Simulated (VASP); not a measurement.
# Y7S8 (a cell with a defect) in VASP: further runs, part 2 of 2

VASP 6.6.1. The steps go on from the part before.

## 3. Single point, PBE

INCAR

```
ALGO = Normal
EDIFF = 1E-6
ENCUT = 520
GGA = PE
ISIF = 2
ISMEAR = -1
LASPH = T
LCHARG = F
LREAL = Auto
LWAVE = F
NBANDS = 76
NELM = 80
PREC = Accurate
SIGMA = 0.1
```

KPOINTS

```
k-points
0
Gamma
  2 2 2
```

POSCAR

```
Y7S8
1.0
    0.0000000000      5.4844040000      5.4844040000
    5.4844040000      0.0000000000      5.4844040000
    5.4844040000      5.4844040000      0.0000000000
Y S
7 8
Direct
   -0.2568151435      0.2571736145      0.2579571089
    0.2578373147      0.2571690561      0.7433103032
    0.2578350355      0.7425174185      0.2579633995
    0.2578381352      0.7425241649      0.7433049243
    0.7431751928      0.2571692384      0.7433221550
    0.7431850389      0.7425202447      0.2579589323
    0.7505148235      0.7498445592      0.7506311534
    0.0005071654     -0.0001609108      0.0006382644
    0.0024533204      0.0017887085      0.4986930212
    0.0024613431      0.4979015040      0.0025716559
    0.0024560554      0.4978984043      0.4986915625
    0.4985674834      0.0017878880      0.0025784935
    0.4985724976      0.0017918082      0.4986857277
    0.4985640190      0.4979032362      0.0025804992
    0.5005072566      0.4998459267      0.5006361676
```

Potentials or basis: VASP PAW PBE potentials, release 64 (Y_sv, S).

Started as:

```bash
$ cat potpaw_PBE.64/Y_sv/POTCAR potpaw_PBE.64/S/POTCAR > POTCAR
$ mpirun -np 1 vasp_std > vasp.out
```

OUTCAR:

```text
EDIFF = 1E-6
   ENCUT = 520
   GGA = PE
   ISIF = 2
   ISMEAR = -1
   LASPH = T
   LREAL = Auto
   NELM = 80
   PREC = Accurate

 ion  position               nearest neighbor table
   1  0.743  0.257  0.258-  15 2.66  13 2.74  14 2.74   9 2.74  10 2.74   8 2.82   3 3.76   6 3.76
                             2 3.76   5 3.76   7 3.88   7 3.88   5 3.99   2 3.99   6 3.99   3 3.99
   2  0.258  0.257  0.743-  15 2.66  10 2.74  12 2.74  11 2.74  13 2.74   8 2.82   5 3.76   3 3.76
                             1 3.76   4 3.76   7 3.88   7 3.88   4 3.99   1 3.99   3 3.99   5 3.99
   3  0.258  0.743  0.258-  15 2.66  14 2.74  11 2.74   9 2.74  12 2.74   8 2.82   4 3.76   1 3.76
                             2 3.76   6 3.76   7 3.88   7 3.88   6 3.99   2 3.99   1 3.99   4 3.99
   4  0.258  0.743  0.743-  15 2.66   9 2.74  10 2.74  14 2.74  13 2.74   8 2.82   5 3.76   6 3.76
                             3 3.76   2 3.76   7 3.88   7 3.88   2 3.99   6 3.99   3 3.99   5 3.99
   5  0.743  0.257  0.743-  15 2.66  12 2.74  14 2.74   9 2.74  11 2.74   8 2.82   2 3.76   4 3.76
                             6 3.76   1 3.76   7 3.88   7 3.88   1 3.99   6 3.99   4 3.99   2 3.99
   6  0.743  0.743  0.258-  15 2.66  12 2.74  13 2.74  11 2.74  10 2.74   8 2.82   4 3.76   1 3.76
                             3 3.76   5 3.76   7 3.88   7 3.88   5 3.99   3 3.99   1 3.99   4 3.99
   7  0.751  0.750  0.751-   9 2.76  11 2.76  10 2.76  13 2.76  12 2.76  14 2.76   3 3.88   1 3.88
                             2 3.88   6 3.88   5 3.88   4 3.88   4 3.88   5 3.88   6 3.88   2 3.88
   8  0.001  1.000  0.001-   6 2.82   5 2.82   4 2.82   3 2.82   1 2.82   2 2.82
   9  0.002  0.002  0.499-   4 2.74   3 2.74   1 2.74   5 2.74   7 2.76
  10  0.002  0.498  0.003-   2 2.74   4 2.74   1 2.74   6 2.74   7 2.76
  11  0.002  0.498  0.499-   3 2.74   2 2.74   6 2.74   5 2.74   7 2.76
  12  0.499  0.002  0.003-   5 2.74   6 2.74   2 2.74   3 2.74   7 2.76
  13  0.499  0.002  0.499-   1 2.74   6 2.74   2 2.74   4 2.74   7 2.76
  14  0.499  0.498  0.003-   5 2.74   3 2.74   1 2.74   4 2.74   7 2.76
  15  0.501  0.500  0.501-   3 2.66   2 2.66   4 2.66   1 2.66   6 2.66   5 2.66

  LATTYP: Found a face centered cubic cell.
 ALAT       =    10.9688080000

  Lattice vectors:

 A1 = (   0.0000000000,   5.4844040000,   5.4844040000)
 A2 = (   5.4844040000,   0.0000000000,   5.4844040000)
 A3 = (   5.4844040000,   5.4844040000,   0.0000000000)

Analysis of symmetry for initial positions (statically):
=====================================================================
 Subroutine PRICEL returns:
 Original cell was already a primitive cell.

 Routine SETGRP: Setting up the symmetry group for a
 face centered cubic supercell.

 Subroutine GETGRP returns: Found  1 space group operations
 (whereof  1 operations were pure point group operations)
 out of a pool of 48 trial point group operations.

The static configuration has the point symmetry C_1 .

Analysis of symmetry for dynamics (positions and initial velocities):
=====================================================================
 Subroutine PRICEL returns:
 Original cell was already a primitive cell.

 Routine SETGRP: Setting up the symmetry group for a
 face centered cubic supercell.

 Subroutine GETGRP returns: Found  1 space group operations
 (whereof  1 operations were pure point group operations)
 out of a pool of 48 trial point group operations.

[... 91 lines left out ...]
   k-points           NKPTS =      8   k-points in BZ     NKDIM =      8   number of bands    NBANDS=     76
   number of dos      NEDOS =    301   number of ions     NIONS =     15
   total plane-waves  NPLWV = 216000
   dimension x,y,z NGX =    60 NGY =   60 NGZ =   60
   dimension x,y,z NGXF=   120 NGYF=  120 NGZF=  120
   ions per type =               7   8
   NGX,Y,Z   is equivalent  to a cutoff of  12.86, 12.86, 12.86 a.u.
   NGXF,Y,Z  is equivalent  to a cutoff of  25.72, 25.72, 25.72 a.u.
 SYSTEM =  unknown system
   PREC   = accura    normal or accurate (medium, high low for compatibility)
   ISTART =      0    job   : 0-new  1-cont  2-samecut
   ICHARG =      2    charge: 1-file 2-atom 10-const
   ISPIN  =      1    spin polarized calculation?
   LNONCOLLINEAR =      F non collinear calculations
   LSORBIT =      F    spin-orbit coupling
   LASPH  =      T    aspherical Exc in radial PAW
   ENCUT  =  520.0 eV  38.22 Ry    6.18 a.u.  14.42 14.42 14.42*2*pi/ulx,y,z
   NELM   =     80;   NELMIN=  2; NELMDL= -5     # of ELM steps
   EDIFF  = 0.1E-05   stopping-criterion for ELM
   LREAL  =      T    real-space projection
   EDIFFG = 0.1E-04   stopping-criterion for IOM
   NSW    =      0    number of steps for IOM
[... 5 lines left out ...]
   TEBEG  =    0.0;   TEEND  =   0.0 temperature during run
   PSTRESS=    0.0 pullay stress
   NELECT =     125.0000    total number of electrons
   NUPDOWN=      -1.0000    fix difference up-down
   EMIN   =  10.00;   EMAX   =-10.00  energy-range for DOS
[... 5 lines left out ...]
     AMIX     =   0.40;   BMIX     =  1.00
     AMIX_MAG =   1.60;   BMIX_MAG =  1.00
  volume/ion in A,a.u.               =      22.00       148.43
  Fermi-wavevector in a.u.,A,eV,Ry     =   1.184601  2.238571 19.092774  1.403279
  Thomas-Fermi vector in A             =   2.320812
   LORBIT       =      0    0 simple, 1 ext, 2 COOP (PROOUT), +10 PAW based schemes
   GGA     = PE    functional components
   LHFCALC =     F    Hartree Fock is set to
   AEXX    =    0.0000 exact exchange contribution
   IVDW    =     0    specifies the selected vdW correction
   LEPSILON=     F    determine dielectric tensor
   LRPA    =     F    only Hartree local field effects (RPA)
 non-spin polarized calculation
  energy-cutoff  :      520.00
  volume of cell :      329.93
 maximum number of plane-waves:      8904
 NGX is ok and might be reduce to    60
   NGX = 29   NGY = 29   NGZ = 29

 number of electron     125.0000000 magnetization

 Free energy of the ion-electron system (eV)
  ---------------------------------------------------
  ext. energy  EPLUGINS =         0.00000000
  ---------------------------------------------------
  free energy    TOTEN  =      -109.05120817 eV

  energy without entropy =     -108.84494281  energy(sigma->0) =     -108.94807549

 E-fermi :   5.9198     XC(G=0): -10.0742

 val. band max:        5.7760721359   @ k =   0.0000   0.0000   0.5000
 cond. band min:       6.0875204689   @ k =   0.0000   0.0000   0.5000
 fundamental gap:      0.3114483329
 Fermi energy:         5.9197679004

 k-point     1 :       0.0000    0.0000    0.0000
  band No.  band energies     occupation
      1     -37.4090      2.00000
      2     -37.3873      2.00000
      3     -37.3873      2.00000
      4     -37.3873      2.00000
      5     -37.3776      2.00000
      6     -37.3776      2.00000
[... 605 lines left out ...]
     73       7.9565      0.00000
     74       8.1068      0.00000
 [bands above 74 left out]

------------------------ aborting loop because EDIFF is reached ----------------------------------------

  FORCE on cell =-STRESS in cart. coord.  units (eV):
  Direction    XX          YY          ZZ          XY          YZ          ZX
  --------------------------------------------------------------------------------------
  -------------------------------------------------------------------------------------
  Total        3.6808512      3.6807594      3.6803215      0.0009112      0.0004884      0.0004217
  in kB       17.8747729     17.8743268     17.8722006      0.0044252      0.0023716      0.0020478
  external PRESSURE =      17.8737668 kB  Pullay stress =       0.0000000 kB

 VOLUME and BASIS-vectors are now :
 -----------------------------------------------------------------------------
  energy-cutoff  :      520.00
  volume of cell :      329.93
      direct lattice vectors                 reciprocal lattice vectors
     0.000000000  5.484404000  5.484404000    -0.091167609  0.091167609  0.091167609
     5.484404000  0.000000000  5.484404000     0.091167609 -0.091167609  0.091167609
     5.484404000  5.484404000  0.000000000     0.091167609  0.091167609 -0.091167609

 POSITION                                       TOTAL-FORCE (eV/Angst)
 -----------------------------------------------------------------------------------
      2.82518      5.49067      5.48637         0.000712      0.000764      0.000398
      5.48703      5.49070      2.82450         0.000308      0.000582      0.000288
      5.48704      2.82885      5.48634         0.000238      0.001282      0.000286
      8.14889      5.49067      5.48639         0.000954      0.000799      0.000285
      5.48710      8.15255      5.48629         0.000137      0.000281      0.000664
      5.48703      5.49068      8.14821         0.000293      0.000866      0.000634
      8.22922      8.23289      8.22858         0.000440      0.000554      0.000057
      5.48702      0.00628      5.48630        -0.001384     -0.003146     -0.000845
      2.74484      2.74849      0.02327        -0.000137     -0.000172      0.001271
      2.74480      0.02760      2.74419        -0.000792      0.001691     -0.001069
      5.46570      2.74850      2.74415        -0.000718      0.000052     -0.000225
      0.02395      2.74849      2.74415         0.001531      0.000247     -0.000690
      2.74482      5.46937      2.74420         0.000393     -0.000988      0.000173
      2.74486      2.74848      5.46503        -0.000310      0.000140     -0.000178
      5.48705      5.49068      5.48634        -0.001666     -0.002952     -0.001049
 -----------------------------------------------------------------------------------
    total drift:                               -0.006558     -0.009901     -0.004312

  FREE ENERGIE OF THE ION-ELECTRON SYSTEM (eV)
  ---------------------------------------------------
  free  energy   TOTEN  =      -109.0512081718 eV

  energy  without entropy=     -108.8449428130  energy(sigma->0) =     -108.94807549
```

Run time: 5.9 min. Hardware: 1 thread of Intel Xeon 6975P-C (Granite Rapids), shared host; peak memory 0.55 GiB.

Results:

```
Free energy            : -109.0512 eV
Pressure               : 1.8 GPa
Largest force          : 0.004 eV/Å
Band gap on the k mesh : none (metal or under the smearing width)
```

Forces in eV/Å, atoms in the order of the input:
```
Y    0.001  0.001  0.000
Y    0.000  0.001  0.000
Y    0.000  0.001  0.000
Y    0.001  0.001  0.000
Y    0.000  0.000  0.001
Y    0.000  0.001  0.001
Y    0.000  0.001  0.000
S   -0.001 -0.003 -0.001
S    0.000  0.000  0.001
S   -0.001  0.002 -0.001
S   -0.001  0.000  0.000
S    0.002  0.000 -0.001
S    0.000 -0.001  0.000
S    0.000  0.000  0.000
S   -0.002 -0.003 -0.001
```

Caveat: the k mesh is coarse (spacing up to 0.50 Å⁻¹), so the values aren't converged.
